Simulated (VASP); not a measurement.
# NaPt (P-6m2) in VASP: a series of runs

The runs below take NaPt through single point, with PBEsol.

Everything below comes from runs of VASP 6.6.1. Logs are shortened: lines on timing, memory, paths and dates and some standing lists are left out, and cuts for length are marked.

**1. The cell of the first run**

Symmetry: P-6m2, No. 187, hexagonal system. Conventional cell: a = 3.010 Å, b = 3.010 Å, c = 4.388 Å, α = 90.00°, β = 90.00°, γ = 120.00°. Within 3.7 Å of Na (site symmetry -6m2) lie 6 Pt at 2.80 Å and 6 Na at 3.01 Å. Within 3.7 Å of Pt (site symmetry -6m2) lie 6 Na at 2.80 Å and 6 Pt at 3.01 Å.

**2. Single point, PBEsol**

Contents of INCAR:

```
ALGO     = Fast           # electronic algorithm
EDIFF    = 1E-6           # SCF threshold, eV
ENCUT    = 520            # plane-wave cutoff, eV
GGA      = PS             # functional
ISIF     = 2              # what is computed and relaxed
ISMEAR   = 0              # smearing method
LASPH    = True           # aspherical terms in the spheres
LCHARG   = False          # write CHGCAR
LREAL    = False          # projectors in reciprocal space
LWAVE    = False          # write WAVECAR
NBANDS   = 16             # bands
NELM     = 100            # most SCF steps
PREC     = Accurate       # precision mode
SIGMA    = 0.15           # smearing width, eV
```

Contents of KPOINTS:

```
k-points
0
Gamma
  21 21 12
```

Contents of POSCAR:

```
NaPt
1.0
    3.0096745653      0.0000000000      0.0000000000
   -1.5048372827      2.6064546306      0.0000000000
    0.0000000000      0.0000000000      4.3877299349
Na Pt
1 1
Direct
    0.6666666667      0.3333333333      0.5000000000
    0.3333333333      0.6666666667      0.0000000000
```

Potentials or basis: VASP PAW PBE potentials, release 64 (Na_pv, Pt).

The run is started by

```
$ cat potpaw_PBE.64/Na_pv/POTCAR potpaw_PBE.64/Pt/POTCAR > POTCAR
$ mpirun -np 1 vasp_std > vasp.out
```

OUTCAR:

```text
EDIFF = 1E-6
   ENCUT = 520
   GGA = PS
   ISIF = 2
   ISMEAR = 0
   LASPH = True
   LREAL = False
   NELM = 100
   PREC = Accurate

 ion  position               nearest neighbor table
   1  0.667  0.333  0.500-   2 2.80   2 2.80   2 2.80   2 2.80   2 2.80   2 2.80
   2  0.333  0.667  0.000-   1 2.80   1 2.80   1 2.80   1 2.80   1 2.80   1 2.80

  LATTYP: Found a hexagonal cell.
 ALAT       =     3.0096745653
 C/A-ratio  =     1.4578752087

  Lattice vectors:

 A1 = (   3.0096745653,   0.0000000000,   0.0000000000)
 A2 = (  -1.5048372827,   2.6064546306,   0.0000000000)
 A3 = (   0.0000000000,   0.0000000000,   4.3877299349)

Analysis of symmetry for initial positions (statically):
=====================================================================
 Subroutine PRICEL returns:
 Original cell was already a primitive cell.

 Routine SETGRP: Setting up the symmetry group for a
 hexagonal supercell.

 Subroutine GETGRP returns: Found 12 space group operations
 (whereof 12 operations were pure point group operations)
 out of a pool of 24 trial point group operations.

The static configuration has the point symmetry D_3h.

Analysis of symmetry for dynamics (positions and initial velocities):
=====================================================================
 Subroutine PRICEL returns:
 Original cell was already a primitive cell.

 Routine SETGRP: Setting up the symmetry group for a
 hexagonal supercell.

 Subroutine GETGRP returns: Found 12 space group operations
 (whereof 12 operations were pure point group operations)
 out of a pool of 24 trial point group operations.

The dynamic configuration has the point symmetry D_3h.

 Subroutine INISYM returns: Found 12 space group operations
 (whereof 12 operations are pure point group operations),
 and found     1 'primitive' translations

----------------------------------------------------------------------------------------

                                     Primitive cell

  volume of cell :      34.4199

  direct lattice vectors                    reciprocal lattice vectors
     3.009674565  0.000000000  0.000000000     0.332261837  0.191831461  0.000000000
    -1.504837283  2.606454631  0.000000000     0.000000000  0.383662922  0.000000000
     0.000000000  0.000000000  4.387729935     0.000000000  0.000000000  0.227908284

  length of vectors
     3.009674565  3.009674565  4.387729935     0.383662922  0.383662922  0.227908284

[... 80 lines left out ...]
   EDIFF  = 0.1E-05   stopping-criterion for ELM
   LREAL  =      F    real-space projection
   EDIFFG = 0.1E-04   stopping-criterion for IOM
   NSW    =      0    number of steps for IOM
   IBRION =     -1    ionic relax: 0-MD 1-quasi-New 2-CG
   NFREE  =      0    steps in history (QN), initial steepest desc. (CG)
   ISIF   =      2    stress and relaxation
   ISYM   =      2    0-nonsym 1-usesym 2-fastsym
   POTIM  = 0.5000    time-step for ionic-motion
   TEBEG  =    0.0;   TEEND  =   0.0 temperature during run
   PSTRESS=    0.0 pullay stress
   NELECT =      17.0000    total number of electrons
   NUPDOWN=      -1.0000    fix difference up-down
   EMIN   =  10.00;   EMAX   =-10.00  energy-range for DOS
   EFERMI =   0.00;   METHOD = LEGACY
   ISMEAR =     0;   SIGMA  =   0.15  broadening in eV -4-tet -1-fermi 0-gaus
   EFERMI_NEDOS =   21; number of points for ismear=-14 and -15
   IALGO  =     68    algorithm
   IMIX   =      4    mixing-type and parameters
     AMIX     =   0.40;   BMIX     =  1.00
     AMIX_MAG =   1.60;   BMIX_MAG =  1.00
  volume/ion in A,a.u.               =      17.21       116.14
  Fermi-wavevector in a.u.,A,eV,Ry     =   1.294061  2.445420 22.784218  1.674593
  Thomas-Fermi vector in A             =   2.425667
   LORBIT       =      0    0 simple, 1 ext, 2 COOP (PROOUT), +10 PAW based schemes
   GGA     = PS    functional components
   LHFCALC =     F    Hartree Fock is set to
   AEXX    =    0.0000 exact exchange contribution
   IVDW    =     0    specifies the selected vdW correction
   LEPSILON=     F    determine dielectric tensor
   LRPA    =     F    only Hartree local field effects (RPA)
 non-spin polarized calculation
 RMM-DIIS sequential band-by-band and
 Gauss-broadening in eV      SIGMA  =   0.15
  energy-cutoff  :      520.00
  volume of cell :       34.42
 maximum number of plane-waves:       958
 NGX is ok and might be reduce to    24
   NGX = 11   NGY = 11   NGZ = 17

 number of electron      17.0000004 magnetization

 Free energy of the ion-electron system (eV)
  ---------------------------------------------------
  ext. energy  EPLUGINS =         0.00000000
  ---------------------------------------------------
  free energy    TOTEN  =        -8.24125748 eV

  energy without entropy =       -8.23387574  energy(sigma->0) =       -8.23756661

 E-fermi :   5.2069     XC(G=0): -10.8666

 val. band max:        5.2019405581   @ k =   0.4286   0.0000   0.0000
 cond. band min:       5.2231127192   @ k =   0.0952   0.0000   0.3333
 fundamental gap:      0.0211721611
 Fermi energy:         5.2068576779

 k-point     1 :       0.0000    0.0000    0.0000
  band No.  band energies     occupation
      1     -17.9389      2.00000
      2     -17.9071      2.00000
      3     -17.9071      2.00000
      4      -1.4981      2.00000
      5       1.7093      2.00000
      6       2.9423      2.00000
[... 433 lines left out ...]
      3     -17.9214      2.00000
      4       0.1908      2.00000
      5       2.2041      2.00000
      6       2.5481      2.00000
[... 8 lines left out ...]
     15      21.4941      0.00000
     16      23.4044      0.00000

 [... further k-points ...]

------------------------ aborting loop because EDIFF is reached ----------------------------------------

  FORCE on cell =-STRESS in cart. coord.  units (eV):
  Direction    XX          YY          ZZ          XY          YZ          ZX
  --------------------------------------------------------------------------------------
  -------------------------------------------------------------------------------------
  Total       -2.4133773     -2.4133773      2.4442366      0.0000000      0.0000000      0.0000000
  in kB     -112.3378776   -112.3378776    113.7743143      0.0000000      0.0000000      0.0000000
  external PRESSURE =     -36.9671470 kB  Pullay stress =       0.0000000 kB

 VOLUME and BASIS-vectors are now :
 -----------------------------------------------------------------------------
  energy-cutoff  :      520.00
  volume of cell :       34.42
      direct lattice vectors                 reciprocal lattice vectors
     3.009674565  0.000000000  0.000000000     0.332261837  0.191831461  0.000000000
    -1.504837283  2.606454631  0.000000000     0.000000000  0.383662922  0.000000000
     0.000000000  0.000000000  4.387729935     0.000000000  0.000000000  0.227908284

 POSITION                                       TOTAL-FORCE (eV/Angst)
 -----------------------------------------------------------------------------------
      1.50484      0.86882      2.19386         0.000000      0.000000      0.000000
     -0.00000      1.73764      0.00000        -0.000000      0.000000      0.000000
 -----------------------------------------------------------------------------------
    total drift:                                0.000001     -0.000000      0.000000

  FREE ENERGIE OF THE ION-ELECTRON SYSTEM (eV)
  ---------------------------------------------------
  free  energy   TOTEN  =        -8.2412574804 eV

  energy  without entropy=       -8.2338757396  energy(sigma->0) =       -8.23756661
```

stdout:

```text
POSCAR found type information on POSCAR NaPt
 POSCAR found :  2 types and       2 ions
 scaLAPACK will be used
 -----------------------------------------------------------------------------
|                                                                             |
|                                                                             |
|     You enforced a specific xc type in the INCAR file but a different       |
|     I HOPE YOU KNOW WHAT YOU ARE DOING!                                     |
|                                                                             |
 -----------------------------------------------------------------------------

 LDA part: xc-table for (Slater+PW92), standard interpolation
 POSCAR, INCAR and KPOINTS ok, starting setup
 FFT: planning ... GRIDC
 FFT: planning ... GRID_SOFT
 FFT: planning ... GRID
 WAVECAR not read
 entering main loop
WARNING in EDDRMM: call to ZHEGV failed, returncode =   8  4     14
WARNING in EDDRMM: call to ZHEGV failed, returncode =   8  4     13
```

Run time: 56 s. Hardware: 1 thread of Intel Xeon 6975P-C (Granite Rapids), shared host; peak memory 0.3 GiB.

What came out:

```
Free energy            : -8.2413 eV
Pressure               : -3.7 GPa
Band gap on the k mesh : zero (an odd number of electrons rules out a gap without spin polarisation)
```

Levels at points of the mesh, in eV from the Fermi level:
| k point | band 6 | band 7 | band 8 | band 9 | band 10 | band 11 | band 12 | band 13 |
| --- | --- | --- | --- | --- | --- | --- | --- | --- |
| (0.00, 0.00, 0.00) | -2.26 | -2.26 | -0.84 | -0.84 | 2.43 | 6.29 | 14.90 | 15.31 |
| (0.00, 0.00, 0.50) | -2.27 | -2.13 | -2.11 | -0.88 | -0.88 | 10.97 | 15.13 | 17.02 |

Caveat: the stress differs along the axes, from -11 to 11 GPa; the PAW data sets were made with another functional, which shifts forces and pressure a little; spin-orbit coupling is left out, which moves the levels of the heavy elements.

**3. Single point, PBEsol**

Contents of INCAR:

```
  PREC = Accurate
  ENCUT = 520
  EDIFF = 1E-7
  ISMEAR = 0
  SIGMA = 0.15
  LREAL = False
  LASPH = True
  NELM = 60
  ALGO = Fast
  ISIF = 2
  LWAVE = False
  LCHARG = False
  GGA = PS
  NBANDS = 16
```

Contents of KPOINTS:

```
regular mesh
0
Gamma
  21 21 12
```

Contents of POSCAR:

```
NaPt
1.0
    2.7618173374      0.0000000000      0.0000000000
   -1.3809086687      2.3918039748      0.0000000000
    0.0000000000      0.0000000000      5.2106159175
Na Pt
1 1
Direct
    0.6666666667      0.3333333333      0.5000000000
    0.3333333333      0.6666666667      0.0000000000
```

Potentials or basis: VASP PAW PBE potentials, release 64 (Na_pv, Pt).

The run is started by

```
$ cat potpaw_PBE.64/Na_pv/POTCAR potpaw_PBE.64/Pt/POTCAR > POTCAR
$ mpirun -np 1 vasp_std > vasp.out
```

Run time: 70 s. Hardware: 1 thread of Intel Xeon 6975P-C (Granite Rapids), shared host; peak memory 0.3 GiB.

Results (log left out):

* Free energy: -8.5328 eV
* Pressure: -2.9 GPa
* Band gap on the k mesh: zero (an odd number of electrons rules out a gap without spin polarisation)

Stress tensor (GPa, compression positive):
```
 0.41  0.00  0.00
 0.00  0.41  0.00
 0.00  0.00 -9.61
```

Levels at points of the mesh, in eV from the Fermi level:
```
           k point  band 4  band 5  band 6  band 7  band 8  band 9  band 10  band 11  band 12  band 13
(0.00, 0.00, 0.00)   -7.83   -4.52   -2.97   -2.97   -0.63   -0.63    -0.33     2.45    15.22    15.86
(0.00, 0.00, 0.50)   -7.54   -3.48   -3.45   -2.97   -2.97   -0.63    -0.63     6.36    10.44    16.10
```

Caveat: the stress differs along the axes, from -10 to 0 GPa; the PAW data sets were made with another functional, which shifts forces and pressure a little; spin-orbit coupling is left out, which moves the levels of the heavy elements.

**4. Single point, PBEsol**

Contents of INCAR:

```
PREC = Accurate
ENCUT = 520
EDIFF = 1E-6
ISMEAR = 0
SIGMA = 0.15
LREAL = False
LASPH = True
NELM = 100
ALGO = Fast
ISIF = 2
LWAVE = False
LCHARG = False
GGA = PS
NBANDS = 16
```

Contents of KPOINTS:

```
Automatic mesh
0
Gamma
  21 21 12
```

Contents of POSCAR:

```
NaPt
1.0
    2.8049777046      0.0000000000      0.0000000000
   -1.4024888523      2.4291819492      0.0000000000
    0.0000000000      0.0000000000      5.0514974463
Na Pt
1 1
Direct
    0.6666666667      0.3333333333      0.5000000000
    0.3333333333      0.6666666667      0.0000000000
```

Potentials or basis: VASP PAW PBE potentials, release 64 (Na_pv, Pt).

The run is started by

```
$ cat potpaw_PBE.64/Na_pv/POTCAR potpaw_PBE.64/Pt/POTCAR > POTCAR
$ mpirun -np 1 vasp_std > vasp.out
```

OUTCAR:

```text
PREC = Accurate
   ENCUT = 520
   EDIFF = 1E-6
   ISMEAR = 0
   LREAL = False
   LASPH = True
   NELM = 100
   ISIF = 2
   GGA = PS

 ion  position               nearest neighbor table
   1  0.667  0.333  0.500-   2 3.00   2 3.00   2 3.00   2 3.00   2 3.00   2 3.00
   2  0.333  0.667  0.000-   1 3.00   1 3.00   1 3.00   1 3.00   1 3.00   1 3.00

  LATTYP: Found a hexagonal cell.
 ALAT       =     2.8049777046
 C/A-ratio  =     1.8009046696

  Lattice vectors:

[... 644 lines left out ...]

------------------------ aborting loop because EDIFF is reached ----------------------------------------

  FORCE on cell =-STRESS in cart. coord.  units (eV):
  Direction    XX          YY          ZZ          XY          YZ          ZX
  --------------------------------------------------------------------------------------
  -------------------------------------------------------------------------------------
  Total       -0.6602326     -0.6602326     -1.2708234     -0.0000000     -0.0000000      0.0000000
  in kB      -30.7325048    -30.7325048    -59.1542822     -0.0000000     -0.0000000      0.0000000
  external PRESSURE =     -40.2064306 kB  Pullay stress =       0.0000000 kB

 VOLUME and BASIS-vectors are now :
 -----------------------------------------------------------------------------
  energy-cutoff  :      520.00
  volume of cell :       34.42
      direct lattice vectors                 reciprocal lattice vectors
     2.804977705  0.000000000  0.000000000     0.356509073  0.205830609  0.000000000
    -1.402488852  2.429181949  0.000000000     0.000000000  0.411661218  0.000000000
     0.000000000  0.000000000  5.051497446     0.000000000  0.000000000  0.197961102

 POSITION                                       TOTAL-FORCE (eV/Angst)
 -----------------------------------------------------------------------------------
      1.40249      0.80973      2.52575         0.000000      0.000000      0.000000
     -0.00000      1.61945      0.00000        -0.000000      0.000000      0.000000
 -----------------------------------------------------------------------------------
    total drift:                                0.000000     -0.000000      0.000000

  FREE ENERGIE OF THE ION-ELECTRON SYSTEM (eV)
  ---------------------------------------------------
  free  energy   TOTEN  =        -8.5755051028 eV

  energy  without entropy=       -8.5639112567  energy(sigma->0) =       -8.56970818
```

It took 59 s on 1 thread of Intel Xeon 6975P-C (Granite Rapids), shared host; peak memory 0.3 GiB.

Results:

```
Free energy            : -8.5755 eV
Pressure               : -4.0 GPa
Band gap on the k mesh : zero (an odd number of electrons rules out a gap without spin polarisation)
```

Stress tensor (GPa, compression positive):
```
-3.07  0.00  0.00
 0.00 -3.07  0.00
 0.00  0.00 -5.92
```

Levels at points of the mesh, in eV from the Fermi level:
```
           k point  band 5  band 6  band 7  band 8  band 9  band 10  band 11  band 12
(0.00, 0.00, 0.00)   -4.34   -2.82   -2.82   -0.70   -0.70     0.08     3.09    15.71
(0.00, 0.00, 0.50)   -3.27   -3.24   -2.82   -2.82   -0.70    -0.70     7.15    11.51
```

Caveat: the cell stands under tension; the PAW data sets were made with another functional, which shifts forces and pressure a little; spin-orbit coupling is left out, which moves the levels of the heavy elements.

**5. The runs side by side**

```tsv
cell	further INCAR settings	gap on the mesh (eV)	pressure (GPa)
a = 3.010, b = 3.010, c = 4.388 Å, angles 90.0, 90.0, 120.0°, 2 atoms	ALGO = Fast; EDIFF = 1e-06; NBANDS = 16	none	-3.7
a = 2.762, b = 2.762, c = 5.211 Å, angles 90.0, 90.0, 120.0°, 2 atoms	ALGO = Fast; EDIFF = 1e-07; NBANDS = 16	none	-2.9
a = 2.805, b = 2.805, c = 5.051 Å, angles 90.0, 90.0, 120.0°, 2 atoms	ALGO = Fast; EDIFF = 1e-06; NBANDS = 16	none	-4.0
```

Alike in all rows: task single point; level PBEsol; potentials or basis VASP PAW PBE potentials, release 64 (Na_pv, Pt); no spin polarisation; k mesh 21 × 21 × 12; cutoff (eV) 520; smearing gaussian 0.15 eV.

Caveats: the PAW data sets were made with another functional, which shifts forces and pressure a little; spin-orbit coupling is left out, which moves the levels of the heavy elements; the stress differs along the axes, from -11 to 11 GPa (at least some runs); the stress differs along the axes, from -10 to 0 GPa (at least some runs); the cell stands under tension (at least some runs).

Absolute energies hang on the potentials; compare differences alone.

The gap in the log of VASP goes by the Fermi energy; the results here count the filled bands.